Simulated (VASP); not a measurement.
# Ti3Ag in VASP: a series of runs

Ti3Ag is run at these levels: PBEsol; tasks: single point, relaxation of shape and atoms at fixed volume.

Program: VASP 6.6.1. These are calculated values, not measurements. Logs are shortened: lines on timing, memory, paths and dates and some standing lists are left out, and cuts for length are marked.

### 1 The cell of the first run

The typed cell holds 4 atoms: a = 3.983 Å, b = 3.983 Å, c = 3.983 Å, α = 90.00°, β = 90.00°, γ = 90.00°.

### 2 Single point, PBEsol (volume scaled by 0.960)

Contents of INCAR:

```
ALGO = Fast
EDIFF = 1E-7
ENCUT = 520
GGA = PS
ISIF = 2
ISMEAR = 0
LASPH = True
LCHARG = False
LREAL = False
LWAVE = False
NBANDS = 32
NELM = 100
PREC = Accurate
SIGMA = 0.05
```

Contents of KPOINTS:

```
k-points
0
Gamma
  8 8 8
```

Contents of POSCAR:

```
Ti3Ag
1.0
    3.9830876718      0.0000000000      0.0000000000
    0.0000000000      3.9830876718      0.0000000000
    0.0000000000      0.0000000000      3.9827773645
Ti Ag
3 1
Direct
    0.0000000000      0.5000000000      0.5000000000
    0.5000000000      0.0000000000      0.5000000000
    0.5000000000      0.5000000000      0.0000000000
    0.0000000000      0.0000000000      0.0000000000
```

Potentials or basis: VASP PAW PBE potentials, release 64 (Ti_sv, Ag).

The run is started by

```bash
$ cat potpaw_PBE.64/Ti_sv/POTCAR potpaw_PBE.64/Ag/POTCAR > POTCAR
$ mpirun -np 1 vasp_std > vasp.out
```

OUTCAR:

```text
EDIFF = 1E-7
   ENCUT = 520
   GGA = PS
   ISIF = 2
   ISMEAR = 0
   LASPH = True
   LREAL = False
   NELM = 100
   PREC = Accurate

 ion  position               nearest neighbor table
   1  0.000  0.500  0.500-   3 2.82   4 2.82   3 2.82   4 2.82   4 2.82   4 2.82   3 2.82   3 2.82
                             2 2.82   2 2.82   2 2.82   2 2.82
   2  0.500  0.000  0.500-   3 2.82   4 2.82   3 2.82   4 2.82   3 2.82   3 2.82   4 2.82   4 2.82
                             1 2.82   1 2.82   1 2.82   1 2.82
   3  0.500  0.500  0.000-   1 2.82   2 2.82   1 2.82   2 2.82   2 2.82   2 2.82   1 2.82   1 2.82
                             4 2.82   4 2.82   4 2.82   4 2.82
   4  0.000  0.000  0.000-   1 2.82   2 2.82   1 2.82   2 2.82   1 2.82   1 2.82   2 2.82   2 2.82
                             3 2.82   3 2.82   3 2.82   3 2.82

  LATTYP: Found a simple tetragonal cell.
 ALAT       =     3.9830876718
 C/A-ratio  =     0.9999220938

  Lattice vectors:

 A1 = (   3.9830876718,   0.0000000000,   0.0000000000)
 A2 = (   0.0000000000,   3.9830876718,   0.0000000000)
 A3 = (   0.0000000000,   0.0000000000,   3.9827773645)

Analysis of symmetry for initial positions (statically):
=====================================================================
 Subroutine PRICEL returns:
 Original cell was already a primitive cell.

 Routine SETGRP: Setting up the symmetry group for a
 simple tetragonal supercell.

 Subroutine GETGRP returns: Found 16 space group operations
 (whereof 16 operations were pure point group operations)
 out of a pool of 16 trial point group operations.

The static configuration has the point symmetry D_4h.

Analysis of symmetry for dynamics (positions and initial velocities):
=====================================================================
 Subroutine PRICEL returns:
 Original cell was already a primitive cell.

 Routine SETGRP: Setting up the symmetry group for a
 simple tetragonal supercell.

 Subroutine GETGRP returns: Found 16 space group operations
 (whereof 16 operations were pure point group operations)
 out of a pool of 16 trial point group operations.

The dynamic configuration has the point symmetry D_4h.

 Subroutine INISYM returns: Found 16 space group operations
 (whereof 16 operations are pure point group operations),
 and found     1 'primitive' translations

----------------------------------------------------------------------------------------

                                     Primitive cell

  volume of cell :      63.1867

[... 88 lines left out ...]
   LSORBIT =      F    spin-orbit coupling
   LASPH  =      T    aspherical Exc in radial PAW
   ENCUT  =  520.0 eV  38.22 Ry    6.18 a.u.   7.41  7.41  7.41*2*pi/ulx,y,z
   NELM   =    100;   NELMIN=  2; NELMDL= -5     # of ELM steps
   EDIFF  = 0.1E-06   stopping-criterion for ELM
   LREAL  =      F    real-space projection
   EDIFFG = 0.1E-05   stopping-criterion for IOM
   NSW    =      0    number of steps for IOM
   IBRION =     -1    ionic relax: 0-MD 1-quasi-New 2-CG
   NFREE  =      0    steps in history (QN), initial steepest desc. (CG)
   ISIF   =      2    stress and relaxation
   ISYM   =      2    0-nonsym 1-usesym 2-fastsym
   POTIM  = 0.5000    time-step for ionic-motion
   TEBEG  =    0.0;   TEEND  =   0.0 temperature during run
   PSTRESS=    0.0 pullay stress
   NELECT =      47.0000    total number of electrons
   NUPDOWN=      -1.0000    fix difference up-down
   EMIN   =  10.00;   EMAX   =-10.00  energy-range for DOS
   EFERMI =   0.00;   METHOD = LEGACY
   ISMEAR =     0;   SIGMA  =   0.05  broadening in eV -4-tet -1-fermi 0-gaus
   EFERMI_NEDOS =   21; number of points for ismear=-14 and -15
   IALGO  =     68    algorithm
   IMIX   =      4    mixing-type and parameters
     AMIX     =   0.40;   BMIX     =  1.00
     AMIX_MAG =   1.60;   BMIX_MAG =  1.00
  volume/ion in A,a.u.               =      15.80       106.60
  Fermi-wavevector in a.u.,A,eV,Ry     =   1.483311  2.803051 29.935692  2.200211
  Thomas-Fermi vector in A             =   2.596988
   LORBIT       =      0    0 simple, 1 ext, 2 COOP (PROOUT), +10 PAW based schemes
   GGA     = PS    functional components
   LHFCALC =     F    Hartree Fock is set to
   AEXX    =    0.0000 exact exchange contribution
   IVDW    =     0    specifies the selected vdW correction
   LEPSILON=     F    determine dielectric tensor
   LRPA    =     F    only Hartree local field effects (RPA)
 non-spin polarized calculation
 RMM-DIIS sequential band-by-band and
 Gauss-broadening in eV      SIGMA  =   0.05
  energy-cutoff  :      520.00
  volume of cell :       63.19
 maximum number of plane-waves:      1743
 NGX is ok and might be reduce to    30
   NGX = 15   NGY = 15   NGZ = 15

 number of electron      46.9999989 magnetization

 Free energy of the ion-electron system (eV)
  ---------------------------------------------------
  ext. energy  EPLUGINS =         0.00000000
  ---------------------------------------------------
  free energy    TOTEN  =       -28.00819158 eV

  energy without entropy =      -27.99335729  energy(sigma->0) =      -28.00077443

 E-fermi :   9.2458     XC(G=0): -12.3040

 val. band max:        9.2403496851   @ k =   0.5000   0.3750   0.3750
 cond. band min:       9.2478700400   @ k =   0.2500   0.2500   0.2500
 fundamental gap:      0.0075203548
 Fermi energy:         9.2458178394

 k-point     1 :       0.0000    0.0000    0.0000
  band No.  band energies     occupation
      1     -47.1216      2.00000
      2     -46.9414      2.00000
      3     -46.9412      2.00000
      4     -23.6959      2.00000
      5     -23.6959      2.00000
      6     -23.6958      2.00000
[... 829 lines left out ...]
     31      11.6546      0.00000
     32      11.8908      0.00000

 [... further k-points ...]
[... 5 lines left out ...]
  --------------------------------------------------------------------------------------
  -------------------------------------------------------------------------------------
  Total        2.0822391      2.0822391      2.0834135      0.0000000     -0.0000000      0.0000000
  in kB       52.7977515     52.7977515     52.8275293      0.0000000     -0.0000000      0.0000000
  external PRESSURE =      52.8076775 kB  Pullay stress =       0.0000000 kB

 VOLUME and BASIS-vectors are now :
 -----------------------------------------------------------------------------
  energy-cutoff  :      520.00
  volume of cell :       63.19
      direct lattice vectors                 reciprocal lattice vectors
     3.983087672  0.000000000  0.000000000     0.251061509  0.000000000  0.000000000
     0.000000000  3.983087672  0.000000000     0.000000000  0.251061509  0.000000000
     0.000000000  0.000000000  3.982777364     0.000000000  0.000000000  0.251081069

 POSITION                                       TOTAL-FORCE (eV/Angst)
 -----------------------------------------------------------------------------------
      0.00000      1.99154      1.99139         0.000000      0.000000      0.000000
      1.99154      0.00000      1.99139         0.000000      0.000000      0.000000
      1.99154      1.99154      0.00000         0.000000      0.000000      0.000000
      0.00000      0.00000      0.00000         0.000000      0.000000      0.000000
 -----------------------------------------------------------------------------------
    total drift:                                0.000000      0.000000     -0.000000

  FREE ENERGIE OF THE ION-ELECTRON SYSTEM (eV)
  ---------------------------------------------------
  free  energy   TOTEN  =       -28.0081915776 eV

  energy  without entropy=      -27.9933572859  energy(sigma->0) =      -28.00077443
```

stdout:

```text
POSCAR found type information on POSCAR TiAg
 POSCAR found :  2 types and       4 ions
 scaLAPACK will be used
[... 44 lines left out ...]
 num prob RMM:  28    -0.280081878092E+02   -0.98306E-06   -0.11394E-05  6675   0.131E-02    0.109E-03
 num prob  num prob  num prob  num prob  num prob  num prob  num prob  num prob  num prob  num prob  num prob  num prob  num prob  num prob WARNING in EDDRMM: call to ZHEGV failed, returncode =   8  4      6
 num prob  num prob  num prob  num prob  num prob  num prob  num prob  num prob  num prob  num prob  num prob  num prob  num prob  num prob  num prob  num prob  num prob  num prob  num prob  num prob  num prob  num prob WARNING in EDDRMM: call to ZHEGV failed, returncode =   8  4     18
 num prob  nu
```

Wall time 7.3 min (1 thread of Intel Xeon 6975P-C, shared host); peak memory 0.26 GiB.

What came out:

- Free energy: -28.0082 eV
- Pressure: 5.3 GPa

Caveat: the PAW data sets were made with another functional, which shifts forces and pressure a little.

[end of part 1 of 2]
